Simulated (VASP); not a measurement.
# NiTe2 under strain

Aim: follow the pressure of NiTe2 through compression, expansion and shear. All runs use r2SCAN. Left out of this account: 1 further run (fields: a reference on another mesh). The start is a cell from a database of measured crystal structures.

Method: r2SCAN, spin-polarised from a ferromagnetic start (one magnetic atom a cell); plane waves and PAW (Ni, Te), in VASP 6.6.1.

The database entry behind the starting cell is an old determination (1938), so it need not match the best structure at ambient conditions.

**1. The structure**

Symmetry: P-3m1, No. 164, trigonal system. Conventional cell: a = 3.869 Å, b = 3.869 Å, c = 5.308 Å, α = 90.00°, β = 90.00°, γ = 120.00°. Nearest to Ni lie 6 Te at 2.60 Å. Te has 3 Ni at 2.60 Å nearest. Farther neighbours and most contacts between anions are not listed.

As a file:

```cif
data_structure
_symmetry_space_group_name_H-M 'P 1'
_symmetry_Int_Tables_number 1
_cell_length_a 3.8690
_cell_length_b 3.8690
_cell_length_c 5.3080
_cell_angle_alpha 90.000
_cell_angle_beta 90.000
_cell_angle_gamma 120.000
_cell_volume 68.81
loop_
_atom_site_label
_atom_site_type_symbol
_atom_site_fract_x
_atom_site_fract_y
_atom_site_fract_z
_atom_site_occupancy
Ni1 Ni 0.00000 0.00000 0.00000 1
Te2 Te 0.33333 0.66667 0.25000 1
Te3 Te 0.66667 0.33333 0.75000 1
```

**2. Bands, cell as listed**

Levels along the symmetry lines show where the bands peak and cross; KPOINTS_OPT computes them in the converged potential. r2SCAN adds the kinetic-energy density, costs more than a GGA and is run with LASPH.

INCAR reads:

```
SYSTEM = NiTe2
PREC = Accurate
ENCUT = 400
EDIFF = 1E-06
NELM = 100
ISMEAR = -1
SIGMA = 0.05
LREAL = .FALSE.
ALGO = Normal
METAGGA = R2SCAN
LASPH = .TRUE.
NBANDS = 26
ISPIN = 2
MAGMOM = 1 0 0
LMAXMIX = 4
LORBIT = 11
LWAVE = .FALSE.
LCHARG = .FALSE.
KPAR = 4
```

POSCAR reads:

```
NiTe2
1.0
    3.8690000000      0.0000000000      0.0000000000
   -1.9345000000      3.3506522872      0.0000000000
    0.0000000000      0.0000000000      5.3080000000
Ni Te
1 2
Direct
    0.0000000000      0.0000000000      0.0000000000
    0.3333333333      0.6666666667      0.2500000000
    0.6666666667      0.3333333333      0.7500000000
```

KPOINTS reads:

```
Automatic mesh
0
Gamma
9 9 6
0 0 0
```

KPOINTS_OPT reads:

```
Line mode
16
Line-mode
Reciprocal
  0.00000000   0.00000000   0.00000000 GAMMA
  0.50000000   0.00000000   0.00000000 M

  0.50000000   0.00000000   0.00000000 M
  0.33333333   0.33333333   0.00000000 K

  0.33333333   0.33333333   0.00000000 K
  0.00000000   0.00000000   0.00000000 GAMMA

  0.00000000   0.00000000   0.00000000 GAMMA
  0.00000000   0.00000000   0.50000000 A

  0.00000000   0.00000000   0.50000000 A
  0.50000000   0.00000000   0.50000000 L

  0.50000000   0.00000000   0.50000000 L
  0.33333333   0.33333333   0.50000000 H

  0.33333333   0.33333333   0.50000000 H
  0.00000000   0.00000000   0.50000000 A

  0.50000000   0.00000000   0.50000000 L
  0.50000000   0.00000000   0.00000000 M

  0.33333333   0.33333333   0.00000000 K
  0.33333333   0.33333333   0.50000000 H
```

PAW data sets: Ni and Te (PBE family, release 64).

The run is started by

```
mpirun -np 4 vasp_std
```

Output:

```text
[banner, memory and clock lines left out]
running    4 mpi-ranks, on    1 nodes
 distrk:  each k-point on    1 cores,    4 groups
 distr:  one band on    1 cores,    1 groups

 POSCAR found type information on POSCAR NiTe
 POSCAR found :  2 types and       3 ions
|                                                                             |
|               ----> ADVICE to this user running VASP <----                  |
|                                                                             |
|     You enforced a specific xc type in the INCAR file but a different       |
|     [... a line on the potential file left out ...]
|     I HOPE YOU KNOW WHAT YOU ARE DOING!                                     |
|                                                                             |

 LDA part: xc-table for (None), standard interpolation
 POSCAR, INCAR and KPOINTS ok, starting setup
 FFT: planning ... GRIDC
 FFT: planning ... GRID_SOFT
 FFT: planning ... GRID
 WAVECAR not read
 entering main loop
       N       E                     dE             d eps       ncg     rms          rms(c)
DAV:   1     0.541336388387E+02    0.54134E+02   -0.71344E+03  6472   0.632E+02
DAV:   2    -0.593790536718E+02   -0.11351E+03   -0.10496E+03  7176   0.167E+02
DAV:   3    -0.673457669996E+02   -0.79667E+01   -0.78371E+01  8006   0.490E+01
DAV:   4    -0.675063349432E+02   -0.16057E+00   -0.16041E+00  7786   0.700E+00
DAV:   5    -0.675113639574E+02   -0.50290E-02   -0.50285E-02  8380   0.130E+00    0.140E+01
DAV:   6    -0.688077636836E+02   -0.12964E+01   -0.29979E+01  7790   0.815E+01    0.228E+01
DAV:   7    -0.636251431513E+02    0.51826E+01   -0.53650E+00  8230   0.448E+01    0.651E+00
DAV:   8    -0.635706928758E+02    0.54450E-01   -0.21476E+00  8212   0.215E+01    0.485E+00
DAV:   9    -0.634574771084E+02    0.11322E+00   -0.44868E-01  8380   0.812E+00    0.129E+00
DAV:  10    -0.634627305701E+02   -0.52535E-02   -0.39578E-02  9862   0.182E+00    0.626E-01
DAV:  11    -0.634639618392E+02   -0.12313E-02   -0.36567E-03  8570   0.342E-01    0.369E-01
DAV:  12    -0.634637582836E+02    0.20356E-03   -0.29459E-04  8122   0.165E-01    0.203E-01
DAV:  13    -0.634635355347E+02    0.22275E-03   -0.23059E-04  8100   0.215E-01    0.934E-02
DAV:  14    -0.634634940594E+02    0.41475E-04   -0.15937E-04  9004   0.155E-01    0.241E-02
DAV:  15    -0.634635088236E+02   -0.14764E-04   -0.50172E-05  9776   0.548E-02    0.207E-02
DAV:  16    -0.634635157390E+02   -0.69154E-05   -0.15476E-05  7456   0.380E-02    0.164E-02
DAV:  17    -0.634635244168E+02   -0.86778E-05   -0.89819E-05  7456   0.971E-02    0.876E-03
DAV:  18    -0.634635285400E+02   -0.41233E-05   -0.36822E-05  9754   0.532E-02    0.637E-03
DAV:  19    -0.634635299122E+02   -0.13721E-05   -0.34848E-06  6408   0.119E-02    0.585E-03
DAV:  20    -0.634635302114E+02   -0.29926E-06   -0.14429E-06  3464   0.122E-02
   1 F= -.63463530E+02 E0= -.63456422E+02  d E =-.142165E-01  mag=    -0.0006
 Start KPOINTS_OPT (optional k-point list driver)
k-point batch [1-62\144]
       N       E                     dE             ncg
DAV:   1     0.123555416380E+05   -0.93419E+04     6472
DAV:   2     0.525517388964E+04   -0.71004E+04     7142
DAV:   3     0.474075413091E+04   -0.51442E+03     7958
DAV:   4     0.473025832397E+04   -0.10496E+02     7886
DAV:   5     0.472992478644E+04   -0.33354E+00     8322
DAV:   6     0.472990856014E+04   -0.16226E-01     8730
DAV:   7     0.472990801093E+04   -0.54921E-03     8764
DAV:   8     0.472990800042E+04   -0.10513E-04     6186
DAV:   9     0.472990800013E+04   -0.28380E-06     5300
[...]
k-point batch [125-144\144]
       N       E                     dE             ncg
DAV:   1     0.289149973718E+05   -0.97265E+04     2088
DAV:   2     0.266627272753E+05   -0.22523E+04     2402
DAV:   3     0.265086072950E+05   -0.15412E+03     2512
DAV:   4     0.265054476897E+05   -0.31596E+01     2658
DAV:   5     0.265053487376E+05   -0.98952E-01     2734
DAV:   6     0.265053442578E+05   -0.44798E-02     2860
DAV:   7     0.265053440730E+05   -0.18479E-03     2854
DAV:   8     0.265053440658E+05   -0.71808E-05     2240
DAV:   9     0.265053440657E+05   -0.12043E-06     1994
```

It took 9.4 min on 4 MPI ranks of AMD EPYC 7R43, shared host; peak memory 1.3 GiB.

Lines that name or quote the potential files are left out of all logs, and their timing lines are given in words.

OUTCAR, selected parts (step 2):

```text
ion  position               nearest neighbor table
   1  0.000  0.000  0.000-   2 2.60   3 2.60   2 2.60   3 2.60   3 2.60   2 2.60
   2  0.333  0.667  0.250-   1 2.60   1 2.60   1 2.60   3 3.47   3 3.47   3 3.47   3 3.47   3 3.47
                             3 3.47
   3  0.667  0.333  0.750-   1 2.60   1 2.60   1 2.60   2 3.47   2 3.47   2 3.47   2 3.47   2 3.47
                             2 3.47

  LATTYP: Found a hexagonal cell.
 ALAT       =     3.8690000000
 C/A-ratio  =     1.3719307315

 Subroutine GETGRP returns: Found 12 space group operations
 (whereof 12 operations were pure point group operations)

The static configuration has the point symmetry D_3d.

 Found     62 irreducible k-points:

   k-points           NKPTS =     62   k-points in BZ     NKDIM =     62   number of bands    NBANDS=     26

   dimension x,y,z NGX =    28 NGY =   28 NGZ =   36
   dimension x,y,z NGXF=    56 NGYF=   56 NGZF=   72

   ENCUT  =  400.0 eV  29.40 Ry    5.42 a.u.   6.31  6.31  8.66*2*pi/ulx,y,z

   NELECT =      22.0000    total number of electrons

 k-points in reciprocal lattice and weights: Automatic mesh
   0.00000000  0.00000000  0.00000000       0.002
   0.11111111 -0.00000000  0.00000000       0.012
   0.22222222 -0.00000000  0.00000000       0.012
   0.33333333  0.00000000  0.00000000       0.012
   0.44444444 -0.00000000  0.00000000       0.012
   0.11111111  0.11111111  0.00000000       0.012
   0.22222222  0.11111111  0.00000000       0.025
   0.33333333  0.11111111  0.00000000       0.025
   0.44444444  0.11111111  0.00000000       0.012
[...]
0.33333333  0.22222222  0.50000000       0.025
   0.33333333  0.33333333  0.50000000       0.004

 average (electrostatic) potential at core
       1 -89.0334       2 -91.9247       3 -91.9247

 E-fermi :   7.9364

 spin component 1
 k-point     1 :       0.0000    0.0000    0.0000
  band No.  band energies     occupation
    ...
      4       4.1653      1.00000
      5       4.1654      1.00000
      6       5.5679      1.00000
      7       5.5679      1.00000
      8       6.0034      1.00000
      9       8.1306      0.02014
     10       8.1306      0.02014
     11       8.8022      0.00000
     12       8.8023      0.00000
     13      10.2738      0.00000
    ...

 k-point     2 :       0.1111   -0.0000    0.0000
  band No.  band energies     occupation
    ...
      6       5.4807      1.00000
      7       5.5127      1.00000
      8       5.9399      1.00000
      9       7.0350      1.00000
     10       7.5056      0.99982
     11       8.5197      0.00001
     12       9.2850      0.00000
     13      10.1268      0.00000
     14      12.7800      0.00000
     15      13.8866      0.00000
    ...

 k-point     3 :       0.2222   -0.0000    0.0000
  band No.  band energies     occupation
    ...
      7       5.3668      1.00000
      8       5.7104      1.00000
      9       6.1950      1.00000
     10       6.7007      1.00000
     11       7.5561      0.99950
     12       9.5584      0.00000
     13       9.6986      0.00000
     14      12.4079      0.00000
     15      14.8751      0.00000
     16      15.0772      0.00000
    ...

 k-point     4 :       0.3333    0.0000    0.0000
  band No.  band energies     occupation
    ...
      7       5.1678      1.00000
      8       5.4638      1.00000
      9       5.9815      1.00000
     10       6.0736      1.00000
     11       6.5850      1.00000
     12       8.6480      0.00000
     13       9.8631      0.00000
     14      11.7699      0.00000
     15      14.4844      0.00000
     16      14.6128      0.00000
    ...

 k-point     5 :       0.4444   -0.0000    0.0000
  band No.  band energies     occupation
    ...
      7       4.8905      1.00000
      8       4.9349      1.00000
      9       5.7354      1.00000
     10       5.7973      1.00000
     11       6.0652      1.00000
     12       7.9770      0.30764
     13       9.9067      0.00000
     14      11.4867      0.00000
     15      14.1699      0.00000
     16      14.2192      0.00000
    ...

 k-point     6 :       0.1111    0.1111    0.0000
  band No.  band energies     occupation
    ...
      6       5.1239      1.00000
      7       5.3766      1.00000
      8       5.7836      1.00000
      9       6.3663      1.00000
     10       6.5488      1.00000
     11       8.6325      0.00000
     12       8.9130      0.00000
     13       9.8555      0.00000
     14      13.2735      0.00000
     15      13.5519      0.00000
    ...

  Total       -0.3066511     -0.3066511     -0.4616046      0.0000000      0.0000000      0.0000000
  in kB       -7.1399645     -7.1399645    -10.7478526      0.0000000      0.0000000      0.0000000
  external PRESSURE =      -8.3425939 kB  Pullay stress =       0.0000000 kB

  energy-cutoff  :      400.00
  volume of cell :       68.81
      direct lattice vectors                 reciprocal lattice vectors
     3.869000000  0.000000000  0.000000000     0.258464720  0.149224675  0.000000000
    -1.934500000  3.350652287  0.000000000     0.000000000  0.298449351  0.000000000
     0.000000000  0.000000000  5.308000000     0.000000000  0.000000000  0.188394876

 POSITION                                       TOTAL-FORCE (eV/Angst)
 -----------------------------------------------------------------------------------
      0.00000      0.00000      0.00000        -0.000000      0.000000      0.000000
     -0.00000      2.23377      1.32700         0.000000      0.000000     -0.287020
      1.93450      1.11688      3.98100         0.000000     -0.000000      0.287020
 -----------------------------------------------------------------------------------
    total drift:                               -0.000000     -0.000000     -0.000000

  FREE ENERGIE OF THE ION-ELECTRON SYSTEM (eV)
  ---------------------------------------------------
  free  energy   TOTEN  =       -63.4635302114 eV

  energy  without entropy=      -63.4493136821  energy(sigma->0) =      -63.45642195

 total charge
# of ion       s       p       d       tot
------------------------------------------
    1        0.439   0.506   8.379   9.324
    2        1.406   1.902   0.060   3.368
    3        1.406   1.902   0.060   3.368
--------------------------------------------------
tot          3.252   4.309   8.498  16.059

 magnetization (x)
# of ion       s       p       d       tot
------------------------------------------
    1       -0.000  -0.000   0.002   0.001
    2        0.000  -0.000  -0.000  -0.000
    3        0.000  -0.000  -0.000  -0.000
--------------------------------------------------
tot          0.000  -0.000   0.002   0.001

[... 6 further parts left out ...]
```

The moments of the start collapse, so the state is non-magnetic; other starts or orders were not tried. The k-mesh is coarse for a metal. Spin-orbit coupling is off here; with elements this heavy it splits and shifts levels by tenths of an eV or more. The PAW data sets were made with PBE, which is usual practice but a small mismatch for other functionals.

This step gave:

```
SCF cycles                                        : 20
electrons                                         : 22
bands                                             : 26
irreducible k-points                              : 62
symmetry operations                               : 12
free energy (TOTEN)                               : -63.4635 eV
energy at zero smearing                           : -63.4564 eV
Fermi energy                                      : 7.936 eV
pressure                                          : -0.8343 GPa
moment of the cell, from the last line of the log : 0 μB
metallic                                          : yes
```

Spin moment in the PAW sphere by atom:

```tsv
atom	spin moment in the PAW sphere (μB)
Ni1	0.0010
Te2	0.0000
Te3	0.0000
```

Both spin channels agree. Electronic bands along the path, in eV, zero at the Fermi level; # counts the bands kept:

```tsv
point	#6	#7	#8	#9	#10	#11	#12	#13
Γ	-1.93	0.19	0.19	0.87	0.87	2.34	4.05	5.98
0.47 of the way	-2.25	-1.77	-1.31	-0.48	1.54	1.79	4.39	6.99
M	-3.09	-2.24	-2.19	-1.92	-0.05	1.98	3.52	6.20
0.47 of the way	-2.69	-2.22	-2.13	-1.47	-0.20	0.81	3.98	5.08
K	-2.32	-2.23	-1.66	-1.66	-0.41	-0.41	3.33	7.78
0.47 of the way	-2.27	-2.11	-1.89	0.04	0.44	1.27	4.70	6.09
Γ	-1.93	0.19	0.19	0.87	0.87	2.34	4.05	5.98
0.47 of the way	-1.92	-0.13	-0.13	1.09	1.26	1.26	4.37	6.16
A	-1.87	-0.89	-0.39	-0.39	1.62	1.62	5.06	5.64
0.47 of the way	-2.14	-1.13	-0.90	-0.73	0.55	0.74	4.35	5.75
L	-2.22	-2.21	-2.17	-0.49	0.37	1.12	4.62	5.32
0.47 of the way	-2.31	-2.23	-1.97	-1.65	1.39	1.79	5.44	6.40
H	-2.59	-2.27	-1.99	-1.99	2.09	2.09	7.17	7.17
0.47 of the way	-2.19	-1.58	-1.49	-1.30	0.64	1.31	5.51	6.32
A	-1.87	-0.89	-0.39	-0.39	1.62	1.62	5.06	5.64
jump to L	-2.22	-2.21	-2.17	-0.49	0.37	1.12	4.62	5.32
0.53 of the way	-2.46	-2.24	-2.18	-1.50	0.79	1.21	3.67	4.76
M	-3.09	-2.24	-2.19	-1.92	-0.05	1.98	3.52	6.20
jump to K	-2.32	-2.23	-1.66	-1.66	-0.41	-0.41	3.33	7.78
0.53 of the way	-2.79	-2.27	-1.88	-1.88	0.87	0.87	4.98	8.06
H	-2.59	-2.27	-1.99	-1.99	2.09	2.09	7.17	7.17
```

Of the projections kept (Ni, Te), the largest for each band there; the rest of the weight can lie on other orbitals:

```tsv
point	#6	#7	#8	#9	#10	#11	#12	#13
Γ	Ni 0.96	Te 0.85	Te 0.85	Ni 0.50	Ni 0.50	Te 0.98	Te 0.76	Ni 0.57
M	Te 0.83	Ni 1.00	Ni 0.99	Ni 0.87	Ni 0.70	Te 0.62	Ni 0.60	Te 0.61
K	Ni 0.99	Te 0.78	Ni 0.82	Ni 0.82	Ni 0.76	Ni 0.76	Ni 0.60	Te 0.74
Γ	Ni 0.96	Te 0.85	Te 0.85	Ni 0.50	Ni 0.50	Te 0.98	Te 0.76	Ni 0.57
A	Te 0.95	Ni 0.60	Te 0.90	Te 0.90	Te 0.54	Te 0.54	Te 0.61	Ni 0.52
L	Ni 0.97	Te 0.79	Ni 0.98	Te 0.87	Ni 0.55	Ni 0.54	Te 0.52	Te 0.94
```

Force by atom:

```tsv
atom	x (eV/Å)	y (eV/Å)	z (eV/Å)	size
Ni1	0.000	0.000	0.000	0.000
Te2	0.000	0.000	-0.287	0.287
Te3	0.000	0.000	0.287	0.287
```

There is no gap at this level.

[end of part 1 of 5]

[Lines on the potential files, build, host, timing and source positions are cut from VASP's logs without a mark.]

[Logs are printed without paths, hosts, clocks, repeated set-up lines and the standing remarks that a program may print on its own settings, such as how far it seeks lower states.]

[Hosts, paths, dates, database ids (printed as entryN), source tags and the programs' standing remarks are cut or masked in the printed files.]

[A measured line is paired with the nearest computed mode of its activity, which favours agreement.]

[In band tables of VASP the shares of atoms and orbitals are scaled to a sum of 1 inside the atoms' spheres.]
